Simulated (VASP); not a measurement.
# Ce2MnN3 (Immm) in VASP: single point with r2SCAN

Aim: the single point of Ce2MnN3 with r2SCAN.

Everything below comes from runs of VASP 6.6.1. Logs are shortened: lines on timing, memory, paths and dates and some standing lists are left out, and cuts for length are marked.

## 1. The cell of the first run

Symmetry: Immm, No. 71, orthorhombic system. The conventional cell has a = 3.469 Å, b = 3.777 Å, c = 12.550 Å, α = 90.00°, β = 90.00°, γ = 90.00°. Ce (site symmetry mm2) has 7 N at 2.38 to 2.57 Å and 4 Mn at 3.16 Å within 3.2 Å. Mn (site symmetry mmm) has 4 N at 1.89 to 2.06 Å within 2.5 Å. Within 2.6 Å of N (site symmetry mmm) lie 2 Mn at 1.89 Å and 4 Ce at 2.53 Å. Within 2.8 Å of N (site symmetry mm2) lie 1 Mn at 2.06 Å and 5 Ce at 2.38 to 2.57 Å and 2 N at 2.79 Å.

## 2. Single point, r2SCAN

POSCAR reads:

```
Ce2MnN3
1.0
    0.0000000000      3.4692730000      0.0000000000
    3.7769090000      0.0000000000      0.0000000000
    1.8884550000      1.7346360000     -6.2748560000
Ce Mn N
2 1 3
Direct
    0.3533200000      0.3533200000      0.2933600000
    0.6466800000      0.6466800000      0.7066400000
    0.0000000000      0.0000000000      0.0000000000
    0.0000000000      0.5000000000      0.0000000000
    0.1638000000      0.1638000000      0.6724000000
    0.8362000000      0.8362000000      0.3276000000
```

INCAR.step1 reads:

```
SYSTEM = Ce2MnN3
ALGO     = Normal         ! electronic algorithm
EDIFF    = 1E-5           ! SCF threshold, eV
ENCUT    = 800            ! plane-wave cutoff, eV
GGA      = PE             ! functional
GGA_COMPAT= .False.      
ISMEAR   = -1             ! smearing method
LASPH    = .True.         ! aspherical terms in the spheres
LCHARG   = .False.        ! write CHGCAR
LMAXMIX  = 6              ! l up to which the mixer works
LREAL    = .False.        ! projectors in reciprocal space
LWAVE    = .True.         ! write WAVECAR
NBANDS   = 35             ! bands
NELM     = 200            ! most SCF steps
PREC     = Accurate       ! precision mode
SIGMA    = 0.1            ! smearing width, eV
```

INCAR.step2 reads:

```
SYSTEM = Ce2MnN3
ALGO     = Normal         ! electronic algorithm
EDIFF    = 1E-6           ! SCF threshold, eV
ENCUT    = 800            ! plane-wave cutoff, eV
GGA_COMPAT= .False.      
ISIF     = 2              ! what is computed and relaxed
ISMEAR   = -1             ! smearing method
ISTART   = 1            
LASPH    = .True.         ! aspherical terms in the spheres
LCHARG   = .False.        ! write CHGCAR
LMAXMIX  = 6              ! l up to which the mixer works
LMIXTAU  = .True.       
LREAL    = .False.        ! projectors in reciprocal space
LWAVE    = .False.        ! write WAVECAR
METAGGA  = R2SCAN         ! meta-GGA
NBANDS   = 35             ! bands
NELM     = 200            ! most SCF steps
PREC     = Accurate       ! precision mode
SIGMA    = 0.1            ! smearing width, eV
```

KPOINTS reads:

```
k-points
0
Gamma
  5 5 5
  0 0 0
```

Potentials or basis: VASP PAW PBE potentials, release 64 (Ce, Mn_pv, N).

Launch:

```console
> cat potpaw_PBE.64/Ce/POTCAR potpaw_PBE.64/Mn_pv/POTCAR potpaw_PBE.64/N/POTCAR > POTCAR
> cp INCAR.step1 INCAR
> mpirun -np 1 vasp_std > vasp.out
> cp INCAR.step2 INCAR
> mpirun -np 1 vasp_std > vasp.out
```

OUTCAR:

```text
SYSTEM = Ce2MnN3
   EDIFF = 1E-6
   ENCUT = 800
   ISIF = 2
   ISMEAR = -1
   ISTART = 1
   LASPH = .True.
   LREAL = .False.
   METAGGA = R2SCAN
   NELM = 200
   PREC = Accurate

 ion  position               nearest neighbor table
   1  0.353  0.353  0.293-   5 2.38   3 3.16   3 3.16   3 3.16   3 3.16
   2  0.647  0.647  0.707-   6 2.38   3 3.16   3 3.16   3 3.16   3 3.16
   3  0.000  0.000  0.000-   4 1.89   4 1.89   6 2.06   5 2.06   1 3.16   2 3.16   2 3.16   1 3.16
                             1 3.16   2 3.16   1 3.16   2 3.16
   4  0.000  0.500  0.000-   3 1.89   3 1.89
   5  0.164  0.164  0.672-   3 2.06   1 2.38
   6  0.836  0.836  0.328-   3 2.06   2 2.38

  LATTYP: Found a body centered orthorhombic cell.
 ALAT       =     3.4692730000
 B/A-ratio  =     1.0886744860
 C/A-ratio  =     3.6173895799

  Lattice vectors:

 A1 = (   1.8884540000,   1.7346370000,   6.2748560000)
 A2 = (  -1.8884550000,  -1.7346360000,   6.2748560000)
 A3 = (   1.8884550000,  -1.7346370000,  -6.2748560000)

Analysis of symmetry for initial positions (statically):
=====================================================================
 Subroutine PRICEL returns:
 Original cell was already a primitive cell.

 Routine SETGRP: Setting up the symmetry group for a
 body centered orthorhombic supercell.

 Subroutine GETGRP returns: Found  8 space group operations
 (whereof  8 operations were pure point group operations)
 out of a pool of  8 trial point group operations.

The static configuration has the point symmetry D_2h.

Analysis of symmetry for dynamics (positions and initial velocities):
=====================================================================
 Subroutine PRICEL returns:
 Original cell was already a primitive cell.

 Routine SETGRP: Setting up the symmetry group for a
 body centered orthorhombic supercell.

 Subroutine GETGRP returns: Found  8 space group operations
 (whereof  8 operations were pure point group operations)
 out of a pool of  8 trial point group operations.

The dynamic configuration has the point symmetry D_2h.

 Subroutine INISYM returns: Found  8 space group operations
 (whereof  8 operations are pure point group operations),
 and found     1 'primitive' translations

----------------------------------------------------------------------------------------

                                     Primitive cell

  volume of cell :      82.2202

  direct lattice vectors                    reciprocal lattice vectors
     0.000000000  3.469273000  0.000000000     0.000000000  0.288244828  0.079683081
     3.776909000  0.000000000  0.000000000     0.264766771  0.000000000  0.079683125
     1.888455000  1.734636000 -6.274856000     0.000000000  0.000000000 -0.159366207

  length of vectors
     3.469273000  3.776909000  6.778572280     0.299055972  0.276497456  0.159366207

  position of ions in fractional coordinates (direct lattice)
     0.353320000  0.353320000  0.293360000
     0.646680000  0.646680000  0.706640000
     0.000000000  0.000000000  0.000000000
     0.000000000  0.500000000  0.000000000
     0.163800000  0.163800000  0.672400000
     0.836200000  0.836200000  0.327600000

  ion indices of the primitive-cell ions
   primitive index   ion index
                 1           1
                 2           2
                 3           3
                 4           4
                 5           5
                 6           6

----------------------------------------------------------------------------------------

 KPOINTS: k-points

Automatic generation of k-mesh.
 Grid dimensions read from file:
 generate k-points for:    5    5    5

 Generating k-lattice:

  Cartesian coordinates                     Fractional coordinates (reciprocal lattice)
     0.000000000  0.057648966  0.015936616     0.200000000  0.000000000 -0.000000000
     0.052953354  0.000000000  0.015936625     0.000000000  0.200000000  0.000000000
     0.000000000  0.000000000 -0.031873241     0.000000000  0.000000000  0.200000000

  Length of vectors
     0.059811194  0.055299491  0.031873241

  Shift w.r.t. Gamma in fractional coordinates (k-lattice)
     0.000000000  0.000000000  0.000000000

 Subroutine IBZKPT returns following result:
 ===========================================

 Found     27 irreducible k-points:

 Following reciprocal coordinates:
            Coordinates               Weight
  0.000000  0.000000  0.000000      1.000000
  0.200000  0.000000  0.000000      4.000000
  0.400000  0.000000  0.000000      4.000000
  0.000000  0.200000  0.000000      4.000000
  0.200000  0.200000  0.000000      8.000000
  0.400000  0.200000  0.000000      8.000000
[... 16 lines left out ...]
 -0.400000 -0.200000  0.200000      4.000000
 -0.200000 -0.200000  0.200000      8.000000
 [... further k-points ...]
   k-points           NKPTS =     27   k-points in BZ     NKDIM =     27   number of bands    NBANDS=     35
   number of dos      NEDOS =    301   number of ions     NIONS =      6
   total plane-waves  NPLWV =  73728
   dimension x,y,z NGX =    32 NGY =   36 NGZ =   64
   dimension x,y,z NGXF=    64 NGYF=   72 NGZF=  128
   ions per type =               2   1   3
   NGX,Y,Z   is equivalent  to a cutoff of  15.33, 15.85, 15.70 a.u.
   NGXF,Y,Z  is equivalent  to a cutoff of  30.67, 31.69, 31.39 a.u.
 SYSTEM =  Ce2MnN3
   PREC   = accura    normal or accurate (medium, high low for compatibility)
   ISTART =      1    job   : 0-new  1-cont  2-samecut
   ICHARG =      0    charge: 1-file 2-atom 10-const
   ISPIN  =      1    spin polarized calculation?
   LNONCOLLINEAR =      F non collinear calculations
   LSORBIT =      F    spin-orbit coupling
   LASPH  =      T    aspherical Exc in radial PAW
   ENCUT  =  800.0 eV  58.80 Ry    7.67 a.u.   8.00  8.71 15.63*2*pi/ulx,y,z
   NELM   =    200;   NELMIN=  2; NELMDL=  0     # of ELM steps
   EDIFF  = 0.1E-05   stopping-criterion for ELM
   LREAL  =      F    real-space projection
   EDIFFG = 0.1E-04   stopping-criterion for IOM
   NSW    =      0    number of steps for IOM
   IBRION =     -1    ionic relax: 0-MD 1-quasi-New 2-CG
   NFREE  =      0    steps in history (QN), initial steepest desc. (CG)
   ISIF   =      2    stress and relaxation
   ISYM   =      2    0-nonsym 1-usesym 2-fastsym
   POTIM  = 0.5000    time-step for ionic-motion
   TEBEG  =    0.0;   TEEND  =   0.0 temperature during run
   PSTRESS=    0.0 pullay stress
   NELECT =      52.0000    total number of electrons
   NUPDOWN=      -1.0000    fix difference up-down
   EMIN   =  10.00;   EMAX   =-10.00  energy-range for DOS
   EFERMI =   0.00;   METHOD = LEGACY
   ISMEAR =    -1;   SIGMA  =   0.10  broadening in eV -4-tet -1-fermi 0-gaus
   EFERMI_NEDOS =   21; number of points for ismear=-14 and -15
   IALGO  =     38    algorithm
   IMIX   =      4    mixing-type and parameters
     AMIX     =   0.40;   BMIX     =  1.00
     AMIX_MAG =   1.60;   BMIX_MAG =  1.00
  volume/ion in A,a.u.               =      13.70        92.47
  Fermi-wavevector in a.u.,A,eV,Ry     =   1.405237  2.655514 26.867317  1.974692
  Thomas-Fermi vector in A             =   2.527719
   LORBIT       =      0    0 simple, 1 ext, 2 COOP (PROOUT), +10 PAW based schemes
   METAGGA = R2SCAN    functional components
   LHFCALC =     F    Hartree Fock is set to
   AEXX    =    0.0000 exact exchange contribution
   IVDW    =     0    specifies the selected vdW correction
   LEPSILON=     F    determine dielectric tensor
   LRPA    =     F    only Hartree local field effects (RPA)
 non-spin polarized calculation
  energy-cutoff  :      800.00
  volume of cell :       82.22
 maximum number of plane-waves:      4243
   NGX = 17   NGY = 17   NGZ = 31

 number of electron      52.0000005 magnetization

 Free energy of the ion-electron system (eV)
  ---------------------------------------------------
  ext. energy  EPLUGINS =         0.00000000
  ---------------------------------------------------
  free energy    TOTEN  =      -111.95544230 eV

  energy without entropy =     -111.77662737  energy(sigma->0) =     -111.86603483

 E-fermi :   8.6917     XC(G=0): -12.7794

 val. band max:        8.6901987689   @ k =   0.0000   0.0000   0.4000
 cond. band min:       8.6930656992   @ k =  -0.4000   0.2000   0.0000
 fundamental gap:      0.0028669303
 Fermi energy:         8.6917072090

 k-point     1 :       0.0000    0.0000    0.0000
  band No.  band energies     occupation
      1     -41.5862      2.00000
      2     -41.2312      2.00000
      3     -40.8449      2.00000
      4     -26.9536      2.00000
      5     -26.7388      2.00000
      6     -10.7068      2.00000
[... 27 lines left out ...]
     34       9.6976      0.00009
     35       9.9519      0.00001

 k-point     2 :       0.2000    0.0000    0.0000
  band No.  band energies     occupation
      1     -41.5859      2.00000
      2     -41.2309      2.00000
      3     -40.8486      2.00000
      4     -26.8846      2.00000
      5     -26.7100      2.00000
      6     -10.4441      2.00000
[... 27 lines left out ...]
     34       9.5082      0.00057
     35       9.6409      0.00015

 k-point     3 :       0.4000    0.0000    0.0000
  band No.  band energies     occupation
      1     -41.5855      2.00000
      2     -41.2303      2.00000
      3     -40.8546      2.00000
      4     -26.7532      2.00000
      5     -26.6794      2.00000
      6     -10.9607      2.00000
[... 27 lines left out ...]
     34       9.5131      0.00054
     35       9.5292      0.00046
[... 723 lines left out ...]
 k-point    23 :      -0.4000   -0.2000    0.2000
  band No.  band energies     occupation
      1     -41.5878      2.00000
      2     -41.2301      2.00000
      3     -40.8543      2.00000
      4     -26.7028      2.00000
      5     -26.6944      2.00000
      6     -10.8921      2.00000
[... 27 lines left out ...]
     34       9.4930      0.00066
     35       9.5247      0.00048

 k-point    24 :      -0.2000   -0.2000    0.2000
  band No.  band energies     occupation
      1     -41.5883      2.00000
      2     -41.2307      2.00000
      3     -40.8483      2.00000
      4     -26.8204      2.00000
      5     -26.7361      2.00000
      6     -10.4232      2.00000
[... 27 lines left out ...]
     34       9.5042      0.00059
     35       9.5089      0.00056

 [... further k-points ...]

------------------------ aborting loop because EDIFF is reached ----------------------------------------

  FORCE on cell =-STRESS in cart. coord.  units (eV):
  Direction    XX          YY          ZZ          XY          YZ          ZX
  --------------------------------------------------------------------------------------
  -------------------------------------------------------------------------------------
  Total       -7.3536202     -1.9629006     -2.6675835      0.0000000     -0.0000002      0.0000002
  in kB     -143.2956525    -38.2498855    -51.9816231      0.0000000     -0.0000041      0.0000041
  external PRESSURE =     -77.8423870 kB  Pullay stress =       0.0000000 kB

 VOLUME and BASIS-vectors are now :
 -----------------------------------------------------------------------------
  energy-cutoff  :      800.00
  volume of cell :       82.22
      direct lattice vectors                 reciprocal lattice vectors
     0.000000000  3.469273000  0.000000000     0.000000000  0.288244828  0.079683081
     3.776909000  0.000000000  0.000000000     0.264766771  0.000000000  0.079683125
     1.888455000  1.734636000 -6.274856000     0.000000000  0.000000000 -0.159366207

 POSITION                                       TOTAL-FORCE (eV/Angst)
 -----------------------------------------------------------------------------------
      1.88845      1.73464     -1.84079        -0.000000      0.000000      0.234557
      3.77691      3.46927     -4.43406         0.000000     -0.000000     -0.234557
      0.00000      0.00000      0.00000         0.000000      0.000000      0.000000
      1.88845      0.00000      0.00000         0.000000      0.000000      0.000000
      1.88845      1.73464     -4.21921        -0.000000      0.000000      0.075753
      3.77691      3.46927     -2.05564         0.000000     -0.000000     -0.075753
 -----------------------------------------------------------------------------------
    total drift:                               -0.000000      0.000000      0.000000

  FREE ENERGIE OF THE ION-ELECTRON SYSTEM (eV)
  ---------------------------------------------------
  free  energy   TOTEN  =      -111.9554423018 eV

  energy  without entropy=     -111.7766273669  energy(sigma->0) =     -111.86603483
```

It took 15 min on 1 thread of AMD EPYC 7R43 (Zen 3), shared host; peak memory 0.36 GiB.

What came out:

```yaml
Free_energy: -111.9554 eV
Pressure: -7.8 GPa
Largest_force: 0.235 eV/Å
Band_gap_on_the_k_mesh: zero (bands 26 and 27 overlap by 0.78 eV)
```

Forces on the atoms (eV/Å):
```
Ce   0.000  0.000  0.235
Ce   0.000  0.000 -0.235
Mn   0.000  0.000  0.000
N    0.000  0.000  0.000
N    0.000  0.000  0.076
N    0.000  0.000 -0.076
```

Stress tensor (GPa, compression positive):
```
-14.33   0.00   0.00
  0.00  -3.82   0.00
  0.00   0.00  -5.20
```

Caveat: the k points lie up to 0.38 Å⁻¹ apart, too coarse for converged energies and pressures of a metal; the PAW data sets were made with another functional, which shifts forces and pressure a little; spin-orbit coupling is left out, which moves the levels of the heavy elements; the run has no spin polarisation; semilocal functionals describe open f shells poorly, which spoils levels, moments and volumes.
